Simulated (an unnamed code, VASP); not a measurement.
## BaTiO3 in two plane-wave programs

One calculation is typed for both programs; each brings its own data sets. How far apart do they land? The cell is taken from a series of runs on this material, whose earlier steps may have relaxed, scaled, displaced or heated it; both programs get it as it stands.

Program: the unnamed code. Level of theory: plane waves, with VASP 6.6.1 beside it; PBEsol. Results are calculated unless marked as measured.

### Step 1. The structure

Symmetry: P4mm, No. 99, tetragonal system. Conventional cell: a = 4.000 Å, b = 4.000 Å, c = 4.018 Å, α = 90.00°, β = 90.00°, γ = 90.00°. Nearest to Ba lie 12 O at 2.79 to 2.88 Å. Nearest to Ti lie 6 O at 1.84 to 2.18 Å. O has 2 Ti at 1.84 to 2.18 Å and 4 Ba at 2.83 Å nearest. O has 2 Ti at 2.00 Å and 4 Ba at 2.79 to 2.88 Å nearest. Farther neighbours and most contacts between anions are not listed.

Coordinates:

```xyz
5
Lattice="3.9998 0.0000 0.0000 0.0000 3.9998 0.0000 0.0000 0.0000 4.0180" Properties=species:S:1:pos:R:3 pbc="T T T"
Ba    0.0000    0.0000    4.0141
Ti    1.9999    1.9999    1.9477
O     1.9999    1.9999    0.1069
O     1.9999    0.0000    2.0745
O     0.0000    1.9999    2.0745
```

### Step 2. VASP: zone-centre phonons, PBEsol

Second derivatives magnify differences that forces hide, and they need a tight electronic threshold.

Lines of VASP's logs that name or quote its potential files are left out.

Input file INCAR:

```
SYSTEM = BaTiO3
PREC = Accurate
ENCUT = 600
EDIFF = 1E-08
NELM = 120
ISMEAR = 0
SIGMA = 0.01
LREAL = .FALSE.
ALGO = Normal
GGA = PS
NBANDS = 26
LASPH = .TRUE.
LORBIT = 11
LWAVE = .FALSE.
LCHARG = .FALSE.
ISIF = 2
IBRION = 8
LEPSILON = .TRUE.
GGA_COMPAT = .FALSE.
EFERMI = MIDGAP
KPAR = 2
```

Input file POSCAR:

```
BaTiO3
1.0
    3.9998000000      0.0000000000      0.0000000000
    0.0000000000      3.9998000000      0.0000000000
    0.0000000000      0.0000000000      4.0180000000
Ba Ti O
1 1 3
Direct
    0.0000000000      0.0000000000      0.9990304711
    0.5000000000      0.5000000000      0.4847518407
    0.5000000000      0.5000000000      0.0266056153
    0.5000000000      0.0000000000      0.5163060364
    0.0000000000      0.5000000000      0.5163060364
```

Input file KPOINTS:

```
Automatic mesh
0
Gamma
6 6 6
0 0 0
```

Potentials, in the order of the species: Ba_sv, Ti_sv and O (PBE family, release 64).

The run is started by

```
$ mpirun -np 2 vasp_std
```

Numbers of over 12 decimals in the logs are rounded to 6 here.

Log:

```text
[banner, memory and clock lines left out]
running    2 mpi-ranks, on    1 nodes
 distrk:  each k-point on    1 cores,    2 groups
 distr:  one band on    1 cores,    1 groups

 POSCAR found type information on POSCAR BaTiO
 POSCAR found :  3 types and       5 ions
|                                                                             |
|               ----> ADVICE to this user running VASP <----                  |
|                                                                             |
|     You enforced a specific xc type in the INCAR file but a different       |
|     [... a line on the potential file left out ...]
|     I HOPE YOU KNOW WHAT YOU ARE DOING!                                     |
|                                                                             |

 LDA part: xc-table for (Slater+PW92), standard interpolation
 POSCAR, INCAR and KPOINTS ok, starting setup
 FFT: planning ... GRIDC
 FFT: planning ... GRID_SOFT
 FFT: planning ... GRID
 WAVECAR not read
 entering main loop
       N       E                     dE             d eps       ncg     rms          rms(c)
DAV:   1     0.477607369230E+03    0.47761E+03   -0.22992E+04  2080   0.185E+03
DAV:   2     0.176488266051E+01   -0.47584E+03   -0.45943E+03  2460   0.481E+02
DAV:   3    -0.496050060007E+02   -0.51370E+02   -0.51029E+02  2900   0.150E+02
DAV:   4    -0.520680917450E+02   -0.24631E+01   -0.24598E+01  3182   0.292E+01
DAV:   5    -0.521290741789E+02   -0.60982E-01   -0.60956E-01  2832   0.371E+00    0.231E+01
DAV:   6    -0.422140881327E+02    0.99150E+01   -0.60661E+01  3074   0.712E+01    0.997E+00
DAV:   7    -0.421680244480E+02    0.46064E-01   -0.10444E+01  2762   0.235E+01    0.678E+00
DAV:   8    -0.419922530924E+02    0.17577E+00   -0.10191E+00  2654   0.961E+00    0.263E+00
DAV:   9    -0.420135996083E+02   -0.21347E-01   -0.22502E-01  2800   0.310E+00    0.112E+00
DAV:  10    -0.420017545486E+02    0.11845E-01   -0.88556E-02  2690   0.275E+00    0.443E-01
DAV:  11    -0.419998500924E+02    0.19045E-02   -0.10711E-02  3156   0.838E-01    0.729E-02
DAV:  12    -0.419997418103E+02    0.10828E-03   -0.73916E-04  2402   0.259E-01    0.375E-02
DAV:  13    -0.419997235290E+02    0.18281E-04   -0.21949E-04  2924   0.148E-01    0.256E-02
DAV:  14    -0.419997142967E+02    0.92323E-05   -0.59389E-05  3142   0.606E-02    0.122E-02
DAV:  15    -0.419997124849E+02    0.18118E-05   -0.11973E-05  2848   0.280E-02    0.335E-03
DAV:  16    -0.419997125833E+02   -0.98379E-07   -0.17651E-06  2638   0.134E-02    0.442E-03
DAV:  17    -0.419997123213E+02    0.26194E-06   -0.50301E-07  2814   0.737E-03    0.115E-03
DAV:  18    -0.419997123399E+02   -0.18543E-07   -0.32354E-08  2468   0.117E-03    0.109E-03
DAV:  19    -0.419997123180E+02    0.21836E-07   -0.33987E-08  1992   0.195E-03    0.184E-04
DAV:  20    -0.419997123182E+02   -0.18372E-09   -0.59999E-09  1432   0.471E-04
   1 F= -.41999712E+02 E0= -.41999712E+02  d E =0.000000E+00
 Linear response reoptimize wavefunctions to high precision
DAV:   1    -0.419997123162E+02    0.19891E-08   -0.88997E-10  1400   0.249E-04
DAV:   2    -0.419997123162E+02    0.57298E-10   -0.23309E-10  1254   0.941E-05
 Linear response G [H, r] |phi>, progress :
  Direction:   1
       N       E                     dE             d eps       ncg     rms
RMM:   1    -0.137333347954E+03   -0.13733E+03   -0.19315E+03  3151   0.669E+02
RMM:   2    -0.142755397335E+03   -0.54220E+01   -0.98744E+01  3797   0.554E+01
RMM:   3    -0.146138918933E+03   -0.33835E+01   -0.26297E+01  4861   0.172E+01
RMM:   4    -0.146780288195E+03   -0.64137E+00   -0.64157E+00  5175   0.753E+00
RMM:   5    -0.146984497305E+03   -0.20421E+00   -0.24119E+00  5311   0.397E+00
RMM:   6    -0.147080277833E+03   -0.95781E-01   -0.11312E+00  5271   0.229E+00
RMM:   7    -0.147119688032E+03   -0.39410E-01   -0.49819E-01  5352   0.143E+00
RMM:   8    -0.147135366882E+03   -0.15679E-01   -0.21485E-01  5333   0.929E-01
RMM:   9    -0.147149166109E+03   -0.13799E-01   -0.12985E-01  5287   0.628E-01
RMM:  10    -0.147157536366E+03   -0.83703E-02   -0.81770E-02  5177   0.440E-01
RMM:  11    -0.147163185266E+03   -0.56489E-02   -0.77164E-02  5114   0.304E-01
RMM:  12    -0.147165228129E+03   -0.20429E-02   -0.29656E-02  5068   0.218E-01
RMM:  13    -0.147166553899E+03   -0.13258E-02   -0.17386E-02  5028   0.159E-01
RMM:  14    -0.147167206525E+03   -0.65263E-03   -0.12356E-02  4990   0.121E-01
RMM:  15    -0.147167629891E+03   -0.42337E-03   -0.36490E-03  4956   0.931E-02
RMM:  16    -0.147167952878E+03   -0.32299E-03   -0.28843E-03  4914   0.747E-02
RMM:  17    -0.147168134307E+03   -0.18143E-03    0.67412E-04  4854   0.603E-02
RMM:  18    -0.147168258584E+03   -0.12428E-03    0.23602E-03  4841   0.498E-02
RMM:  19    -0.147168334185E+03   -0.75601E-04   -0.55114E-04  4829   0.412E-02
[...]
RMM:  11    -0.373862133456E+00   -0.15879E-05   -0.27741E-05  4758   0.312E-03    0.220E-04
RMM:  12    -0.373861997190E+00    0.13627E-06   -0.10993E-05  4804   0.174E-03    0.260E-04
RMM:  13    -0.373862088441E+00   -0.91251E-07   -0.10027E-05  4985   0.107E-03    0.182E-04
RMM:  14    -0.373861929166E+00    0.15928E-06   -0.45095E-06  4838   0.724E-04    0.831E-05
RMM:  15    -0.373861863899E+00    0.65266E-07   -0.33849E-06  4983   0.524E-04    0.230E-05
[...]
RMM:   6    -0.368456599831E+00   -0.32020E-04   -0.10539E-04  9739   0.234E-02    0.209E-03
RMM:   7    -0.368432673904E+00    0.23926E-04   -0.55643E-05  9372   0.142E-02    0.111E-03
RMM:   8    -0.368440011362E+00   -0.73375E-05   -0.48002E-05  9582   0.925E-03    0.481E-04
RMM:   9    -0.368446898899E+00   -0.68875E-05   -0.14072E-05  9747   0.623E-03    0.324E-04
RMM:  10    -0.368450515547E+00   -0.36166E-05   -0.45667E-06  9531   0.455E-03    0.119E-04
RMM:  11    -0.368450283022E+00    0.23253E-06   -0.41534E-06 10007   0.327E-03    0.106E-04
RMM:  12    -0.368451807990E+00   -0.15250E-05   -0.63844E-06  9496   0.253E-03    0.751E-05
RMM:  13    -0.368452179597E+00   -0.37161E-06   -0.35290E-06  9631   0.195E-03    0.324E-05
RMM:  14    -0.368451983290E+00    0.19631E-06   -0.44972E-06  9601   0.157E-03    0.621E-05
[...]
RMM:  31    -0.368453282027E+00   -0.86875E-08   -0.97594E-07  8481   0.428E-04    0.100E-05
RMM:  32    -0.368453291731E+00   -0.97039E-08   -0.35790E-07  9746   0.421E-04    0.962E-06
RMM:  33    -0.368453295948E+00   -0.42170E-08   -0.91267E-07  9151   0.414E-04    0.106E-05
RMM:  34    -0.368453297315E+00   -0.13670E-08   -0.17411E-07  8914   0.408E-04    0.124E-05
RMM:  35    -0.368453298958E+00   -0.16435E-08   -0.11101E-06  8426   0.401E-04    0.133E-05
RMM:  36    -0.368453301919E+00   -0.29609E-08    0.12879E-07  7980   0.395E-04    0.149E-05
RMM:  37    -0.368453298029E+00    0.38902E-08    0.12915E-07  8203   0.390E-04    0.166E-05
RMM:  38    -0.368453300530E+00   -0.25015E-08   -0.55734E-08  8082   0.385E-04    0.170E-05
 first order change of Fermi-energy   0.93112E-04
 force on displaced ion       4 direction 1 :  -5.475   0.000   0.001
 Born effective charge ion    4 direction 1 :  -2.160   0.000  -0.000
 Linear response progress:
  Degree of freedom:   8/  9
       N       E                     dE             d eps       ncg     rms          rms(c)
RMM:   1    -0.378061357540E+00   -0.37806E+00    0.24563E-01  9041   0.308E+00
RMM:   2    -0.369215849210E+00    0.88455E-02   -0.13963E-02  7527   0.715E-01    0.159E-01
RMM:   3    -0.371241042030E+00   -0.20252E-02   -0.61444E-03  8202   0.292E-01    0.866E-02
RMM:   4    -0.373086691728E+00   -0.18456E-02   -0.20948E-03  8251   0.195E-01    0.275E-02
RMM:   5    -0.373362178894E+00   -0.27549E-03   -0.44014E-04  9551   0.774E-02    0.781E-03
RMM:   6    -0.373390715855E+00   -0.28537E-04   -0.10699E-04  9872   0.325E-02    0.456E-03
RMM:   7    -0.373364245027E+00    0.26471E-04   -0.22408E-05  9358   0.159E-02    0.189E-03
RMM:   8    -0.373349579286E+00    0.14666E-04   -0.16112E-05  9238   0.863E-03    0.527E-04
RMM:   9    -0.373356420722E+00   -0.68414E-05   -0.33341E-05  9626   0.437E-03    0.390E-04
RMM:  10    -0.373357630818E+00   -0.12101E-05   -0.10787E-05  9777   0.253E-03    0.166E-04
RMM:  11    -0.373356062958E+00    0.15679E-05   -0.17082E-05 10076   0.145E-03    0.844E-05
RMM:  12    -0.373355184469E+00    0.87849E-06   -0.63094E-06 10049   0.919E-04    0.490E-05
RMM:  13    -0.373354915773E+00    0.26870E-06   -0.66392E-06 10049   0.630E-04    0.226E-05
RMM:  14    -0.373354859476E+00    0.56298E-07   -0.24067E-06 10401   0.482E-04    0.132E-05
RMM:  15    -0.373354855589E+00    0.38867E-08   -0.21890E-06 10286   0.399E-04    0.925E-06
RMM:  16    -0.373354819780E+00    0.35809E-07   -0.61098E-07 10042   0.357E-04    0.347E-06
RMM:  17    -0.373354805921E+00    0.13859E-07   -0.97201E-07 10278   0.333E-04    0.219E-06
RMM:  18    -0.373354826822E+00   -0.20901E-07   -0.26012E-07  9758   0.322E-04    0.535E-06
RMM:  19    -0.373354821350E+00    0.54719E-08   -0.50000E-07  9661   0.314E-04    0.246E-06
RMM:  20    -0.373354821026E+00    0.32403E-09   -0.33536E-07  9484   0.310E-04    0.324E-06
RMM:  21    -0.373354820200E+00    0.82585E-09   -0.26712E-07  8934   0.307E-04    0.245E-06
RMM:  22    -0.373354820298E+00   -0.97637E-10   -0.88878E-08  8700   0.307E-04    0.363E-06
 first order change of Fermi-energy  -0.21198E-03
 force on displaced ion       4 direction 2 :   0.000  -5.376   0.007
 Born effective charge ion    4 direction 2 :   0.000  -5.623  -0.001
 Linear response progress:
  Degree of freedom:   9/  9
       N       E                     dE             d eps       ncg     rms          rms(c)
RMM:   1    -0.373456370063E+00   -0.37346E+00    0.19762E-01  6615   0.269E+00
RMM:   2    -0.365481076660E+00    0.79753E-02   -0.16814E-02  6168   0.519E-01    0.102E-01
RMM:   3    -0.367005583981E+00   -0.15245E-02   -0.28168E-03  6685   0.178E-01    0.533E-02
RMM:   4    -0.368432516624E+00   -0.14269E-02   -0.85302E-04  6444   0.115E-01    0.171E-02
RMM:   5    -0.368540529873E+00   -0.10801E-03   -0.25619E-04  7602   0.442E-02    0.987E-03
RMM:   6    -0.368578229275E+00   -0.37699E-04   -0.10086E-04  7268   0.252E-02    0.291E-03
RMM:   7    -0.368572454816E+00    0.57745E-05   -0.66403E-05  7668   0.153E-02    0.152E-03
RMM:   8    -0.368578012910E+00   -0.55581E-05   -0.12915E-05  7440   0.103E-02    0.977E-04
RMM:   9    -0.368575523096E+00    0.24898E-05   -0.31867E-05  7611   0.700E-03    0.401E-04
RMM:  10    -0.368573707655E+00    0.18154E-05   -0.25900E-05  7824   0.498E-03    0.225E-04
RMM:  11    -0.368575162068E+00   -0.14544E-05   -0.15168E-05  7737   0.357E-03    0.125E-04
RMM:  12    -0.368576533803E+00   -0.13717E-05   -0.99598E-06  7987   0.275E-03    0.619E-05
RMM:  13    -0.368577128599E+00   -0.59480E-06   -0.72275E-06  8037   0.215E-03    0.429E-05
RMM:  14    -0.368577541309E+00   -0.41271E-06   -0.64685E-06  8031   0.173E-03    0.336E-05
RMM:  15    -0.368577975355E+00   -0.43405E-06   -0.50011E-06  7488   0.144E-03    0.266E-05
RMM:  16    -0.368577921200E+00    0.54155E-07   -0.45774E-06  7571   0.121E-03    0.501E-05
RMM:  17    -0.368577956328E+00   -0.35128E-07   -0.34496E-06  8177   0.103E-03    0.726E-05
RMM:  18    -0.368577959680E+00   -0.33515E-08   -0.32986E-06  8061   0.893E-04    0.984E-05
RMM:  19    -0.368578121934E+00   -0.16225E-06   -0.27351E-06  7588   0.803E-04    0.913E-05
RMM:  20    -0.368578150346E+00   -0.28411E-07   -0.25934E-06  8110   0.725E-04    0.102E-04
RMM:  21    -0.368578175571E+00   -0.25225E-07   -0.19958E-06  7665   0.671E-04    0.108E-04
 first order change of Fermi-energy  -0.45264E-01
 force on displaced ion       4 direction 3 :   0.000   0.000  -5.713
 Born effective charge ion    4 direction 3 :   0.000   0.000  -1.964
 Born effective charges drift removed
 Linear response finished
```

(Continued in part 2 of 3.)

[Lines on the potential files, build, host, timing and source positions are cut from VASP's logs without a mark.]

[Logs are printed without paths, hosts, clocks, repeated set-up lines and the standing remarks that a program may print on its own settings, such as how far it seeks lower states.]

[Hosts, paths, dates, database ids (printed as entryN), source tags and the programs' standing remarks are cut or masked in the printed files.]

[VASP runs that did not converge can be left out without a line of their own.]
